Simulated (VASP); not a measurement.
# TaAl (an interface model) in VASP: single point with PBEsol

Aim: the single point of TaAl (an interface model) with PBEsol.

All numbers are computed with VASP 6.6.1; they aren't measurements. Logs are shortened: lines on timing, memory, paths and dates and some standing lists are left out, and cuts for length are marked.

## (1) The cell of the first run

The cell holds layers of an interface, 10 atoms: a = 2.839 Å, b = 2.839 Å, c = 29.224 Å, α = 60.98°, β = 60.98°, γ = 90.00°.

## (2) Single point, PBEsol

Input file INCAR:

```
SYSTEM = TaAl
ALGO = Normal
EDIFF = 1E-6
ENCUT = 400
GGA = PS
GGA_COMPAT = .FALSE.
ISIF = 2
ISMEAR = 0
LASPH = .TRUE.
LCHARG = .FALSE.
LREAL = .FALSE.
LWAVE = .FALSE.
NBANDS = 46
NELM = 120
PREC = Accurate
SIGMA = 0.1
```

Input file KPOINTS:

```
k-points
0
G
  12 12 2
  0 0 0
```

Input file POSCAR:

```
TaAl
1.0
    2.8394268038     -0.0000002010      0.0010682549
   -0.0000002010      2.8394268038      0.0010682549
   14.1673025200     14.1673025200     21.2743205646
Al Ta
5 5
Direct
    0.3947058339      0.3947058339      0.0212106100
    0.4188976092      0.4188976092      0.1165159275
    0.4529982144      0.4529982144      0.2099611814
    0.4870988196      0.4870988196      0.3034064354
    0.5112905948      0.5112905948      0.3987117528
    0.5410458234      0.5410458234      0.4929381508
    0.4958905523      0.4958905523      0.6015524636
    0.4529982144      0.4529982144      0.7099611814
    0.4101058764      0.4101058764      0.8183698992
    0.3649506054      0.3649506054      0.9269842120
```

Potentials or basis: VASP PAW PBE potentials, release 64 (Al, Ta_pv).

Started as:

```sh
$ cat potpaw_PBE.64/Al/POTCAR potpaw_PBE.64/Ta_pv/POTCAR > POTCAR
$ mpirun -np 1 vasp_std > vasp.out
```

OUTCAR:

```text
SYSTEM = TaAl
   EDIFF = 1E-6
   ENCUT = 400
   GGA = PS
   ISIF = 2
   ISMEAR = 0
   LASPH = .TRUE.
   LREAL = .FALSE.
   NELM = 120
   PREC = Accurate

 ion  position               nearest neighbor table
   1  0.395  0.395  0.021-  10 2.84  10 2.84  10 2.84  10 2.84   2 2.85   2 2.85   2 2.85   2 2.85

   2  0.419  0.419  0.117-   3 2.82   3 2.82   3 2.82   3 2.83   1 2.85   1 2.85   1 2.85   1 2.85

   3  0.453  0.453  0.210-   2 2.82   4 2.82   2 2.82   2 2.82   4 2.82   4 2.82   2 2.83   4 2.83

   4  0.487  0.487  0.303-   3 2.82   3 2.82   3 2.82   3 2.83   5 2.85   5 2.85   5 2.85   5 2.85

   5  0.511  0.511  0.399-   6 2.84   6 2.84   6 2.84   6 2.84   4 2.85   4 2.85   4 2.85   4 2.85

   6  0.541  0.541  0.493-   5 2.84   5 2.84   5 2.84   5 2.84   7 3.05   7 3.06   7 3.06   7 3.07

   7  0.496  0.496  0.602-   8 3.05   6 3.05   8 3.06   8 3.06   6 3.06   6 3.06   8 3.06   6 3.07

   8  0.453  0.453  0.710-   9 3.05   7 3.05   7 3.06   7 3.06   9 3.06   9 3.06   7 3.06   9 3.06

   9  0.410  0.410  0.818-   8 3.05  10 3.05   8 3.06   8 3.06  10 3.06  10 3.06   8 3.06  10 3.07

  10  0.365  0.365  0.927-   1 2.84   1 2.84   1 2.84   1 2.84   9 3.05   9 3.06   9 3.06   9 3.07

  LATTYP: Found a base centered monoclinic cell.
 ALAT       =     4.0155561794
 B/A-ratio  =     1.0000000000
 C/A-ratio  =     5.2953262050
 COS(beta)  =    -0.0014519213

  Lattice vectors:

 A1 = (   2.8394268038,  -0.0000002010,   0.0010682549)
 A2 = (  -0.0000002010,   2.8394268038,   0.0010682549)
 A3 = (  -0.0298304940,  -0.0298304940,  21.2636380156)

Analysis of symmetry for initial positions (statically):
=====================================================================
 Subroutine PRICEL returns:
 Original cell was already a primitive cell.

 Routine SETGRP: Setting up the symmetry group for a
 base centered monoclinic supercell.

 Subroutine GETGRP returns: Found  4 space group operations
 (whereof  2 operations were pure point group operations)
 out of a pool of  4 trial point group operations.

The static configuration has the point symmetry C_1h.
 The point group associated with its full space group is C_2h.

Analysis of symmetry for dynamics (positions and initial velocities):
=====================================================================
 Subroutine PRICEL returns:
 Original cell was already a primitive cell.

 Routine SETGRP: Setting up the symmetry group for a
 base centered monoclinic supercell.

 Subroutine GETGRP returns: Found  4 space group operations
 (whereof  2 operations were pure point group operations)
 out of a pool of  4 trial point group operations.

The dynamic configuration has the point symmetry C_1h.
 The point group associated with its full space group is C_2h.

 Subroutine INISYM returns: Found  4 space group operations
 (whereof  2 operations are pure point group operations),
 and found     1 'primitive' translations

----------------------------------------------------------------------------------------

                                     Primitive cell

  volume of cell :     171.4350

  direct lattice vectors                    reciprocal lattice vectors
     2.839426804 -0.000000201  0.001068255     0.352272037  0.000088305 -0.234648883
    -0.000000201  2.839426804  0.001068255     0.000088305  0.352272037 -0.234648883
    14.167302520 14.167302520 21.274320565    -0.000017693 -0.000017693  0.047028591

  length of vectors
     2.839427005  2.839427005 29.223648589     0.423267876  0.423267876  0.047028598

  position of ions in fractional coordinates (direct lattice)
     0.394705834  0.394705834  0.021210610
     0.418897609  0.418897609  0.116515927
     0.452998214  0.452998214  0.209961181
     0.487098820  0.487098820  0.303406435
     0.511290595  0.511290595  0.398711753
     0.541045823  0.541045823  0.492938151
     0.495890552  0.495890552  0.601552464
     0.452998214  0.452998214  0.709961181
     0.410105876  0.410105876  0.818369899
     0.364950605  0.364950605  0.926984212

  ion indices of the primitive-cell ions
   primitive index   ion index
                 1           1
                 2           2
                 3           3
                 4           4
                 5           5
                 6           6
                 7           7
                 8           8
                 9           9
                10          10

----------------------------------------------------------------------------------------

 KPOINTS: k-points

Automatic generation of k-mesh.
 Grid dimensions read from file:
 generate k-points for:   12   12    2

 Generating k-lattice:

  Cartesian coordinates                     Fractional coordinates (reciprocal lattice)
     0.029356003  0.000007359 -0.019554074     0.083333333 -0.000000000  0.000000000
     0.000007359  0.029356003 -0.019554074    -0.000000000  0.083333333  0.000000000
    -0.000008847 -0.000008847  0.023514296     0.000000000  0.000000000  0.500000000

  Length of vectors
     0.035272323  0.035272323  0.023514299

  Shift w.r.t. Gamma in fractional coordinates (k-lattice)
     0.000000000  0.000000000  0.000000000

 Subroutine IBZKPT returns following result:
 ===========================================

 Found     86 irreducible k-points:

 Following reciprocal coordinates:
            Coordinates               Weight
  0.000000  0.000000  0.000000      1.000000
  0.083333  0.000000 -0.000000      4.000000
  0.166667 -0.000000 -0.000000      4.000000
  0.250000 -0.000000 -0.000000      4.000000
  0.333333  0.000000  0.000000      4.000000
  0.416667 -0.000000 -0.000000      4.000000
[... 16 lines left out ...]
  0.500000  0.166667 -0.000000      4.000000
 -0.416667  0.166667  0.000000      4.000000
 [... further k-points ...]
   k-points           NKPTS =     86   k-points in BZ     NKDIM =     86   number of bands    NBANDS=     46
   number of dos      NEDOS =    301   number of ions     NIONS =     10
   total plane-waves  NPLWV =  76800
   dimension x,y,z NGX =    20 NGY =   20 NGZ =  192
   dimension x,y,z NGXF=    40 NGYF=   40 NGZF=  384
   ions per type =               5   5
   NGX,Y,Z   is equivalent  to a cutoff of  11.71, 11.71, 10.92 a.u.
   NGXF,Y,Z  is equivalent  to a cutoff of  23.42, 23.42, 21.84 a.u.
 SYSTEM =  TaAl
   PREC   = accura    normal or accurate (medium, high low for compatibility)
   ISTART =      0    job   : 0-new  1-cont  2-samecut
   ICHARG =      2    charge: 1-file 2-atom 10-const
   ISPIN  =      1    spin polarized calculation?
   LNONCOLLINEAR =      F non collinear calculations
   LSORBIT =      F    spin-orbit coupling
   LASPH  =      T    aspherical Exc in radial PAW
   ENCUT  =  400.0 eV  29.40 Ry    5.42 a.u.   4.63  4.63 47.66*2*pi/ulx,y,z
   NELM   =    120;   NELMIN=  2; NELMDL= -5     # of ELM steps
   EDIFF  = 0.1E-05   stopping-criterion for ELM
   LREAL  =      F    real-space projection
   EDIFFG = 0.1E-04   stopping-criterion for IOM
   NSW    =      0    number of steps for IOM
   IBRION =     -1    ionic relax: 0-MD 1-quasi-New 2-CG
   NFREE  =      0    steps in history (QN), initial steepest desc. (CG)
   ISIF   =      2    stress and relaxation
   ISYM   =      2    0-nonsym 1-usesym 2-fastsym
   POTIM  = 0.5000    time-step for ionic-motion
   TEBEG  =    0.0;   TEEND  =   0.0 temperature during run
   PSTRESS=    0.0 pullay stress
   NELECT =      70.0000    total number of electrons
   NUPDOWN=      -1.0000    fix difference up-down
   EMIN   =  10.00;   EMAX   =-10.00  energy-range for DOS
   EFERMI =   0.00;   METHOD = LEGACY
   ISMEAR =     0;   SIGMA  =   0.10  broadening in eV -4-tet -1-fermi 0-gaus
   EFERMI_NEDOS =   21; number of points for ismear=-14 and -15
   IALGO  =     38    algorithm
   IMIX   =      4    mixing-type and parameters
     AMIX     =   0.40;   BMIX     =  1.00
     AMIX_MAG =   1.60;   BMIX_MAG =  1.00
  volume/ion in A,a.u.               =      17.14       115.69
  Fermi-wavevector in a.u.,A,eV,Ry     =   1.214529  2.295126 20.069675  1.475080
  Thomas-Fermi vector in A             =   2.349945
   LORBIT       =      0    0 simple, 1 ext, 2 COOP (PROOUT), +10 PAW based schemes
   GGA     = PS    functional components
   LHFCALC =     F    Hartree Fock is set to
   AEXX    =    0.0000 exact exchange contribution
   IVDW    =     0    specifies the selected vdW correction
   LEPSILON=     F    determine dielectric tensor
   LRPA    =     F    only Hartree local field effects (RPA)
 non-spin polarized calculation
 Gauss-broadening in eV      SIGMA  =   0.10
  energy-cutoff  :      400.00
  volume of cell :      171.43
 maximum number of plane-waves:      3174
   NGX =  9   NGY =  9   NGZ = 95

 number of electron      70.0000003 magnetization

 Free energy of the ion-electron system (eV)
  ---------------------------------------------------
  ext. energy  EPLUGINS =         0.00000000
  ---------------------------------------------------
  free energy    TOTEN  =       -82.81747854 eV

  energy without entropy =      -82.77912810  energy(sigma->0) =      -82.79830332

 E-fermi :   6.7420     XC(G=0): -11.5847

 val. band max:        6.7341915779   @ k =   0.3333   0.2500   0.0000
 cond. band min:       6.7459243491   @ k =  -0.3333   0.3333   0.5000
 fundamental gap:      0.0117327712
 Fermi energy:         6.7419720786

 k-point     1 :       0.0000    0.0000    0.0000
  band No.  band energies     occupation
      1     -27.6096      2.00000
      2     -27.5029      2.00000
      3     -27.2875      2.00000
      4     -27.0471      2.00000
      5     -26.8609      2.00000
      6     -26.8607      2.00000
[... 38 lines left out ...]
     45      11.6685      0.00000
     46      11.9505      0.00000

 k-point     2 :       0.0833    0.0000   -0.0000
  band No.  band energies     occupation
      1     -27.5921      2.00000
      2     -27.4939      2.00000
      3     -27.2912      2.00000
      4     -27.0654      2.00000
      5     -26.9157      2.00000
      6     -26.8923      2.00000
[... 38 lines left out ...]
     45      10.7534      0.00000
     46      11.5456      0.00000

 k-point     3 :       0.1667   -0.0000   -0.0000
  band No.  band energies     occupation
      1     -27.5434      2.00000
      2     -27.4746      2.00000
      3     -27.3179      2.00000
      4     -27.1490      2.00000
      5     -27.0564      2.00000
      6     -27.0393      2.00000
[... 38 lines left out ...]
     45      10.1682      0.00000
     46      10.6052      0.00000

 k-point     4 :       0.2500   -0.0000   -0.0000
  band No.  band energies     occupation
      1     -27.4852      2.00000
      2     -27.4820      2.00000
      3     -27.4093      2.00000
      4     -27.3228      2.00000
      5     -27.2340      2.00000
      6     -27.2226      2.00000
[... 920 lines left out ...]
     45       9.4288      0.00000
     46      10.2093      0.00000

 k-point    23 :       0.5000    0.1667   -0.0000
  band No.  band energies     occupation
      1     -27.7024      2.00000
      2     -27.6866      2.00000
      3     -27.6735      2.00000
      4     -27.6368      2.00000
      5     -27.6227      2.00000
      6     -27.1799      2.00000
[... 38 lines left out ...]
     45       9.3619      0.00000
     46      10.4228      0.00000

 k-point    24 :      -0.4167    0.1667    0.0000
  band No.  band energies     occupation
      1     -27.6532      2.00000
      2     -27.6432      2.00000
      3     -27.6165      2.00000
      4     -27.5988      2.00000
      5     -27.5569      2.00000
      6     -27.2153      2.00000
[... 38 lines left out ...]
     45       9.5700      0.00000
     46       9.9822      0.00000

 [... further k-points ...]

------------------------ aborting loop because EDIFF is reached ----------------------------------------

  FORCE on cell =-STRESS in cart. coord.  units (eV):
  Direction    XX          YY          ZZ          XY          YZ          ZX
  --------------------------------------------------------------------------------------
  -------------------------------------------------------------------------------------
  Total       -3.3968754     -3.3968754      0.0898634      0.0101647     -0.0044051     -0.0044051
  in kB      -31.7461318    -31.7461318      0.8398354      0.0949963     -0.0411686     -0.0411688
  external PRESSURE =     -20.8841427 kB  Pullay stress =       0.0000000 kB

 VOLUME and BASIS-vectors are now :
 -----------------------------------------------------------------------------
  energy-cutoff  :      400.00
  volume of cell :      171.43
      direct lattice vectors                 reciprocal lattice vectors
     2.839426804 -0.000000201  0.001068255     0.352272037  0.000088305 -0.234648883
    -0.000000201  2.839426804  0.001068255     0.000088305  0.352272037 -0.234648883
    14.167302520 14.167302520 21.274320565    -0.000017693 -0.000017693  0.047028591

 POSITION                                       TOTAL-FORCE (eV/Angst)
 -----------------------------------------------------------------------------------
      1.42124      1.42124      0.45208        -0.001471     -0.001471      0.008946
      2.84015      2.84015      2.47969         0.001293      0.001293     -0.000830
      4.26084      4.26084      4.46775        -0.000000      0.000000      0.000000
      5.68153      5.68153      6.45581        -0.001293     -0.001293      0.000830
      7.10044      7.10044      8.48341         0.001471      0.001471     -0.008946
      8.51986      8.51986     10.48808        -0.005011     -0.005011      0.005774
      9.93042      9.93042     12.79868         0.004542      0.004542      0.000611
     11.34449     11.34449     15.10491        -0.000000      0.000000      0.000000
     12.75856     12.75856     17.41114        -0.004542     -0.004542     -0.000611
     14.16912     14.16912     19.72174         0.005011      0.005011     -0.005774
 -----------------------------------------------------------------------------------
    total drift:                                0.000018      0.000018      0.000059

  FREE ENERGIE OF THE ION-ELECTRON SYSTEM (eV)
  ---------------------------------------------------
  free  energy   TOTEN  =       -82.8174785396 eV

  energy  without entropy=      -82.7791280994  energy(sigma->0) =      -82.79830332
```

It took 21 min on 1 thread of AMD EPYC 7R13, shared host; peak memory 0.45 GiB.

What came out:

```
Free energy            : -82.8175 eV
Pressure               : -2.1 GPa
Largest force          : 0.009 eV/Å
Band gap on the k mesh : zero (bands 35 and 36 overlap by 1.94 eV)
```

Forces in eV/Å, atoms in the order of the input:
```
Al  -0.001 -0.001  0.009
Al   0.001  0.001 -0.001
Al   0.000  0.000  0.000
Al  -0.001 -0.001  0.001
Al   0.001  0.001 -0.009
Ta  -0.005 -0.005  0.006
Ta   0.005  0.005  0.001
Ta   0.000  0.000  0.000
Ta  -0.005 -0.005 -0.001
Ta   0.005  0.005 -0.006
```

Stress tensor (GPa, compression positive):
```
-3.17  0.01  0.00
 0.01 -3.17  0.00
 0.00  0.00  0.08
```

Caveat: the PAW data sets were made with another functional, which shifts forces and pressure a little; spin-orbit coupling is left out, which moves the levels of the heavy elements.
